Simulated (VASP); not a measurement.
# Hf7GeO15 (a cell with a defect) in VASP: a series of runs, part 2 of 2

VASP 6.6.1. Earlier steps stand in the parts before.

## (3) Single point, PBE

Contents of INCAR:

```
ALGO = Normal
EDIFF = 1E-6
ENCUT = 520
GGA = PE
GGA_COMPAT = False
ISIF = 2
ISMEAR = -1
LASPH = True
LCHARG = False
LREAL = False
LWAVE = False
NBANDS = 104
NELM = 120
PREC = Accurate
SIGMA = 0.01
```

Contents of KPOINTS:

```
k-points
0
Gamma
  1 1 1
```

Contents of POSCAR:

```
Hf7GeO15
1.0
    0.0000000000      5.0697034800      5.1017273300
    5.2943205200      0.0000000000      5.1017273300
    5.2943205200      5.0697034800      0.0000000000
Hf Ge O
7 1 15
Direct
    0.2372245671      0.0212861127      0.0176554284
    0.2621282947      0.4774484714      0.9982746116
    0.7971119496      0.9736710452      0.5020884920
    0.2162578078      0.0368411754      0.4859781344
    0.7130601564      0.5250934318     -0.0040218440
    0.2484213126      0.4974595928      0.4668873863
    0.7533215908      0.9991064442      0.9921079072
    0.7115361340      0.4875871442      0.5153241794
    0.0045322281      0.3419976598      0.0731281324
    0.6280715984      0.7626830502      0.2896451908
    0.3658330534      0.4377851595      0.7018931008
    0.9092161683      0.9785048676      0.1705256789
    0.1378523277      0.3736109143      0.3490140166
    0.6102519929      0.8844862608      0.8536791875
    0.3437555722      0.6611966074      0.1080241046
    0.8738930680      0.1270728146      0.6058512661
    0.1489180886      0.8477780637      0.4023681968
    0.6216602041      0.3535410715      0.9293380014
    0.3814976517      0.1134768612      0.1257789593
    0.8982571139      0.6009794201      0.6517428083
    0.2409028510      0.1091262439      0.7062229560
    0.0578774973      0.7811075608      0.8649831825
    0.5879714856      0.2965948011      0.3549692640
```

Potentials or basis: VASP PAW PBE potentials, release 64 (Hf_pv, Ge_d, O).

Command:

```
> cat potpaw_PBE.64/Hf_pv/POTCAR potpaw_PBE.64/Ge_d/POTCAR potpaw_PBE.64/O/POTCAR > POTCAR
> mpirun -np 1 vasp_gam > vasp.out
```

OUTCAR:

```text
EDIFF = 1E-6
   ENCUT = 520
   GGA = PE
   ISIF = 2
   ISMEAR = -1
   LASPH = True
   LREAL = False
   NELM = 120
   PREC = Accurate

 ion  position               nearest neighbor table
   1  0.237  0.021  0.018-  21 2.01  19 2.05  12 2.17  15 2.17   9 2.23  14 2.26  17 2.30   2 3.37
                             3 3.40   4 3.42   6 3.53   7 3.55   5 3.58   7 3.66   6 3.72   5 3.77
   2  0.262  0.477  0.998-  22 2.00  11 2.06  13 2.09  18 2.16  19 2.17   9 2.23  15 2.28   4 3.35
                             1 3.37   5 3.42   6 3.47   7 3.55   7 3.78   5 3.80   4 3.86   6 3.87
   3  0.797  0.974  0.502-  16 2.02  17 2.09  23 2.11  12 2.14  14 2.15  20 2.22   4 3.21   1 3.40
                             5 3.43   6 3.43   7 3.55   7 3.80   5 3.83
   4  0.216  0.037  0.486-  13 2.01  16 2.04  21 2.05  17 2.09  19 2.18  22 2.48  10 2.81   3 3.21
                             2 3.35   1 3.42   6 3.43   7 3.57   7 3.80   2 3.86
   5  0.713  0.525  0.996-  18 2.01   9 2.03  20 2.11  14 2.14  15 2.20  23 2.27   2 3.42   3 3.43
                             6 3.44   1 3.58   7 3.62   7 3.75   1 3.77   2 3.80   3 3.83
   6  0.248  0.497  0.467-  11 2.03  13 2.10  23 2.14  15 2.14  20 2.15  17 2.15  21 2.47   4 3.43
                             3 3.43   5 3.44   2 3.47   1 3.53   1 3.72   2 3.87
   7  0.753  0.999  0.992-  12 2.01  10 2.07  22 2.08  18 2.16  19 2.22  16 2.30  14 2.36   3 3.55
                             1 3.55   2 3.55   4 3.57   5 3.62   1 3.66   5 3.75   2 3.78   4 3.80
   8  0.712  0.488  0.515-  10 1.87  16 2.17  11 2.29
   9  0.005  0.342  0.073-   5 2.03   1 2.23   2 2.23
  10  0.628  0.763  0.290-   8 1.87   7 2.07   4 2.81
  11  0.366  0.438  0.702-   6 2.03   2 2.06   8 2.29
  12  0.909  0.979  0.171-   7 2.01   3 2.14   1 2.17
  13  0.138  0.374  0.349-   4 2.01   2 2.09   6 2.10
  14  0.610  0.884  0.854-   5 2.14   3 2.15   1 2.26   7 2.36
  15  0.344  0.661  0.108-   6 2.14   1 2.17   5 2.20   2 2.28
  16  0.874  0.127  0.606-   3 2.02   4 2.04   8 2.17   7 2.30
  17  0.149  0.848  0.402-   4 2.09   3 2.09   6 2.15   1 2.30
  18  0.622  0.354  0.929-   5 2.01   7 2.16   2 2.16
  19  0.381  0.113  0.126-   1 2.05   2 2.17   4 2.18   7 2.22
  20  0.898  0.601  0.652-   5 2.11   6 2.15   3 2.22
  21  0.241  0.109  0.706-   1 2.01   4 2.05   6 2.47
  22  0.058  0.781  0.865-   2 2.00   7 2.08   4 2.48
  23  0.588  0.297  0.355-   3 2.11   6 2.14   5 2.27

  LATTYP: Found a face centered orthorhombic cell.
 ALAT       =    10.1394069600
 B/A-ratio  =     1.0063167107
 C/A-ratio  =     1.0443057549

  Lattice vectors:

 A1 = (  -5.2943205200,   0.0000000000,  -5.1017273300)
 A2 = (  -5.2943205200,   5.0697034800,   0.0000000000)
 A3 = (   0.0000000000,   5.0697034800,  -5.1017273300)

Analysis of symmetry for initial positions (statically):
=====================================================================
 Subroutine PRICEL returns:
 Original cell was already a primitive cell.

 Routine SETGRP: Setting up the symmetry group for a
 face centered orthorhombic supercell.

 Subroutine GETGRP returns: Found  1 space group operations
 (whereof  1 operations were pure point group operations)
 out of a pool of  8 trial point group operations.

The static configuration has the point symmetry C_1 .

Analysis of symmetry for dynamics (positions and initial velocities):
=====================================================================
 Subroutine PRICEL returns:
 Original cell was already a primitive cell.

 Routine SETGRP: Setting up the symmetry group for a
 face centered orthorhombic supercell.

 Subroutine GETGRP returns: Found  1 space group operations
[... 104 lines left out ...]
   number of dos      NEDOS =    301   number of ions     NIONS =     23
   total plane-waves  NPLWV = 169344
   dimension x,y,z NGX =    54 NGY =   56 NGZ =   56
   dimension x,y,z NGXF=   108 NGYF=  112 NGZF=  112
   ions per type =               7   1  15
   NGX,Y,Z   is equivalent  to a cutoff of  12.48, 12.66, 12.70 a.u.
   NGXF,Y,Z  is equivalent  to a cutoff of  24.96, 25.32, 25.40 a.u.
 SYSTEM =  unknown system
   PREC   = accura    normal or accurate (medium, high low for compatibility)
   ISTART =      0    job   : 0-new  1-cont  2-samecut
   ICHARG =      2    charge: 1-file 2-atom 10-const
   ISPIN  =      1    spin polarized calculation?
   LNONCOLLINEAR =      F non collinear calculations
   LSORBIT =      F    spin-orbit coupling
   LASPH  =      T    aspherical Exc in radial PAW
   ENCUT  =  520.0 eV  38.22 Ry    6.18 a.u.  13.37 13.67 13.63*2*pi/ulx,y,z
   NELM   =    120;   NELMIN=  2; NELMDL= -5     # of ELM steps
   EDIFF  = 0.1E-05   stopping-criterion for ELM
   LREAL  =      F    real-space projection
   EDIFFG = 0.1E-04   stopping-criterion for IOM
   NSW    =      0    number of steps for IOM
   IBRION =     -1    ionic relax: 0-MD 1-quasi-New 2-CG
   NFREE  =      0    steps in history (QN), initial steepest desc. (CG)
   ISIF   =      2    stress and relaxation
   ISYM   =      2    0-nonsym 1-usesym 2-fastsym
   POTIM  = 0.5000    time-step for ionic-motion
   TEBEG  =    0.0;   TEEND  =   0.0 temperature during run
   PSTRESS=    0.0 pullay stress
   NELECT =     174.0000    total number of electrons
   NUPDOWN=      -1.0000    fix difference up-down
   EMIN   =  10.00;   EMAX   =-10.00  energy-range for DOS
   EFERMI =   0.00;   METHOD = LEGACY
   ISMEAR =    -1;   SIGMA  =   0.01  broadening in eV -4-tet -1-fermi 0-gaus
   EFERMI_NEDOS =   21; number of points for ismear=-14 and -15
   IALGO  =     38    algorithm
   IMIX   =      4    mixing-type and parameters
     AMIX     =   0.40;   BMIX     =  1.00
     AMIX_MAG =   1.60;   BMIX_MAG =  1.00
  volume/ion in A,a.u.               =      11.91        80.35
  Fermi-wavevector in a.u.,A,eV,Ry     =   1.407380  2.659562 26.949294  1.980717
  Thomas-Fermi vector in A             =   2.529645
   LORBIT       =      0    0 simple, 1 ext, 2 COOP (PROOUT), +10 PAW based schemes
   GGA     = PE    functional components
   LHFCALC =     F    Hartree Fock is set to
   AEXX    =    0.0000 exact exchange contribution
   IVDW    =     0    specifies the selected vdW correction
   LEPSILON=     F    determine dielectric tensor
   LRPA    =     F    only Hartree local field effects (RPA)
 non-spin polarized calculation
  energy-cutoff  :      520.00
  volume of cell :      273.87
 maximum number of plane-waves:      3694
 NGX is ok and might be reduce to    54
   NGX = 27   NGY = 27   NGZ = 27

 number of electron     174.0000002 magnetization

 Free energy of the ion-electron system (eV)
  ---------------------------------------------------
  ext. energy  EPLUGINS =         0.00000000
  ---------------------------------------------------
  free energy    TOTEN  =      -220.14886877 eV

  energy without entropy =     -220.14886877  energy(sigma->0) =     -220.14886877

 E-fermi :   4.7880     XC(G=0): -11.3185

 val. band max:        4.5010435178   @ k =   0.0000   0.0000   0.0000
 cond. band min:       6.4799598400   @ k =   0.0000   0.0000   0.0000
 fundamental gap:      1.9789163222
 Fermi energy:         4.7880155381

 k-point     1 :       0.0000    0.0000    0.0000
  band No.  band energies     occupation
      1     -26.9343      2.00000
      2     -26.7384      2.00000
      3     -26.6465      2.00000
      4     -26.5550      2.00000
      5     -26.5308      2.00000
      6     -26.4430      2.00000
[... 91 lines left out ...]
     98       8.7493      0.00000
     99       8.7989      0.00000
 [bands above 99 left out]

------------------------ aborting loop because EDIFF is reached ----------------------------------------

  FORCE on cell =-STRESS in cart. coord.  units (eV):
  Direction    XX          YY          ZZ          XY          YZ          ZX
  --------------------------------------------------------------------------------------
  -------------------------------------------------------------------------------------
  Total       -5.0075521      7.8323328      7.4468530      0.7379250      2.3929935      4.7506893
  in kB      -29.2951705     45.8206966     43.5655636      4.3170075     13.9994855     27.7924726
  external PRESSURE =      20.0303632 kB  Pullay stress =       0.0000000 kB

 VOLUME and BASIS-vectors are now :
 -----------------------------------------------------------------------------
  energy-cutoff  :      520.00
  volume of cell :      273.87
      direct lattice vectors                 reciprocal lattice vectors
     0.000000000  5.069703480  5.101727330    -0.094440825  0.098625097  0.098006022
     5.294320520  0.000000000  5.101727330     0.094440825 -0.098625097  0.098006022
     5.294320520  5.069703480  0.000000000     0.094440825  0.098625097 -0.098006022

 POSITION                                       TOTAL-FORCE (eV/Angst)
 -----------------------------------------------------------------------------------
      0.20617      1.29217      1.31885         0.017656      0.036173     -0.019401
      7.81295      6.38987      3.77312        -0.074340      0.040114     -0.071545
      7.81314      6.58656      9.03405        -0.000416      0.083796      0.119290
      2.76797      3.56013      1.29124         0.094191     -0.186073     -0.020204
      8.05304      8.66432      6.31672        -0.062887     -0.063423     -0.049127
      5.10556      3.62640      3.80528        -0.025782     -0.033971      0.019570
[... 15 lines left out ...]
      8.71493      4.67863      4.28027         0.043057      0.059604     -0.034529
      3.44959      4.78043      4.51282         0.021641     -0.018104     -0.003955
 -----------------------------------------------------------------------------------
    total drift:                                0.000333      0.000021     -0.000415

  FREE ENERGIE OF THE ION-ELECTRON SYSTEM (eV)
  ---------------------------------------------------
  free  energy   TOTEN  =      -220.1488687689 eV

  energy  without entropy=     -220.1488687689  energy(sigma->0) =     -220.14886877
```

Wall time 45 s (1 thread of Intel Xeon 6975P-C (Granite Rapids), shared host); peak memory 0.39 GiB.

Results:

| Quantity | Value |
| --- | --- |
| Free energy | -220.1489 eV |
| Pressure | 2.0 GPa |
| Largest force | 0.210 eV/Å |

Forces on the atoms (eV/Å):
```
Hf   0.018  0.036 -0.019
Hf  -0.074  0.040 -0.072
Hf   0.000  0.084  0.119
Hf   0.094 -0.186 -0.020
Hf  -0.063 -0.063 -0.049
Hf  -0.026 -0.034  0.020
Hf   0.002  0.021 -0.015
Ge  -0.021  0.041 -0.010
O   -0.031 -0.049  0.026
O    0.001 -0.080  0.129
O    0.071 -0.064 -0.067
O    0.009 -0.022  0.013
O   -0.076  0.088  0.072
O   -0.028  0.029 -0.005
O    0.004  0.056  0.005
O   -0.108  0.059 -0.048
O    0.035 -0.030 -0.009
O    0.073  0.031 -0.033
O    0.004 -0.050 -0.017
O    0.058  0.039  0.058
O   -0.006  0.015 -0.041
O    0.043  0.060 -0.035
O    0.022 -0.018 -0.004
```

Caveat: the k points lie up to 1.06 Å⁻¹ apart; spin-orbit coupling is left out, which moves the levels of the heavy elements.

## (4) Single point, PBE

Contents of INCAR:

```
SYSTEM = Hf7GeO15
PREC = Accurate
ENCUT = 520
EDIFF = 1E-6
ISMEAR = -1
SIGMA = 0.01
LREAL = .FALSE.
LASPH = .TRUE.
NELM = 120
ALGO = Normal
ISIF = 2
LWAVE = .FALSE.
LCHARG = .TRUE.
GGA = PE
LELF = .TRUE.
LVHAR = .TRUE.
NBANDS = 104
GGA_COMPAT = .FALSE.
```

Contents of KPOINTS:

```
Automatic mesh
0
G
  1 1 1
  0 0 0
```

Contents of POSCAR:

```
Hf7GeO15
1.0
    0.0000000000      5.0697034800      5.1017273300
    5.2943205200      0.0000000000      5.1017273300
    5.2943205200      5.0697034800      0.0000000000
Hf Ge O
7 1 15
Direct
    0.2524496770      0.0133804845      0.0187582951
    0.2651608636      0.4810591426      0.9990233289
    0.7919222192      0.9817515612      0.4943587291
    0.1952849558      0.0525399314      0.4999067875
    0.7216151570      0.5231005225      0.0075330101
    0.2376921011      0.4997044230      0.4718034373
    0.7581364331      0.9969036584      0.9811696298
    0.6669100688      0.5240604804      0.5315720562
    0.0228958821      0.3073475612      0.0752473332
    0.7172159542      0.6607357758      0.1989129710
    0.3756432241      0.4276739144      0.6997242055
    0.8905634671      0.9470906044      0.1912966498
    0.1284642658      0.3877507001      0.3413509826
    0.5995270892      0.9040544438      0.8356426458
    0.3438432647      0.6608027441      0.1083482706
    0.8442615805      0.1755155780      0.5945815449
    0.1441650849      0.8579327673      0.4035231598
    0.6273761968      0.3546474740      0.9167598717
    0.4064519353      0.0829907257      0.1582617627
    0.9039031698      0.6051200496      0.6659626086
    0.2020808970      0.1401994498      0.7202053902
    0.0894148326      0.7960842754      0.8270760466
    0.5684405091      0.2771872011      0.3586590774
```

Command:

```
> cat potpaw_PBE.64/Hf_pv/POTCAR potpaw_PBE.64/Ge_d/POTCAR potpaw_PBE.64/O/POTCAR > POTCAR
> mpirun -np 1 vasp_gam > vasp.out
```

It took 49 s on 1 thread of Intel Xeon 6975P-C (Granite Rapids), shared host; peak memory 0.39 GiB.

The run converged. Its results:

- Free energy: -221.6464 eV
- Pressure: -2.8 GPa
- Largest force: 0.183 eV/Å

Forces in eV/Å, atoms in the order of the input:
```
Hf   0.020  0.014  0.026
Hf  -0.010  0.022 -0.011
Hf  -0.012  0.029  0.076
Hf   0.097 -0.128 -0.034
Hf   0.027 -0.002 -0.003
Hf  -0.030 -0.046 -0.017
Hf   0.024  0.019 -0.027
Ge   0.014  0.017  0.019
O   -0.056 -0.033 -0.004
O   -0.104 -0.121  0.064
O    0.081 -0.059 -0.072
O    0.044 -0.041 -0.012
O   -0.090  0.107  0.062
O    0.004 -0.006  0.000
O    0.014  0.048 -0.006
O   -0.133  0.112 -0.058
O    0.031 -0.048 -0.015
O    0.064  0.032 -0.041
O   -0.018 -0.044 -0.015
O    0.021  0.048  0.054
O   -0.024  0.030 -0.012
O    0.010  0.021  0.018
O    0.027  0.029  0.006
```

Stress tensor (GPa, compression positive):
```
-4.79  1.70  0.05
 1.70 -3.92  3.83
 0.05  3.83  0.41
```

Levels at points of the mesh, in eV from the Fermi level:
| k point | band 83 | band 84 | band 85 | band 86 | band 87 | band 88 | band 89 | band 90 | band 91 | band 92 |
| --- | --- | --- | --- | --- | --- | --- | --- | --- | --- | --- |
| (0.00, 0.00, 0.00) | -1.53 | -1.48 | -1.17 | -1.03 | -0.34 | 2.23 | 2.99 | 3.72 | 3.85 | 3.88 |

Caveat: the k points lie up to 1.06 Å⁻¹ apart; spin-orbit coupling is left out, which moves the levels of the heavy elements.

## (5) The runs side by side

| cell | pressure (GPa) | largest force (eV/Å) |
| --- | --- | --- |
| as given, atomic positions A | 0.4 | 1.46 |
| as given, atomic positions B | 2.0 | 0.21 |
| as given, atomic positions C | -2.8 | 0.18 |

Alike in all rows: task single point; level PBE; potentials or basis VASP PAW PBE potentials, release 64 (Hf_pv, Ge_d, O); no spin polarisation; k mesh 1 × 1 × 1; cutoff (eV) 520; smearing fermi-dirac 0.01 eV.

Caveats: all runs use coarse meshes; spin-orbit coupling is left out, which moves the levels of the heavy elements.

Total energies depend on the potentials used, so only differences within one code and one set of settings carry meaning.
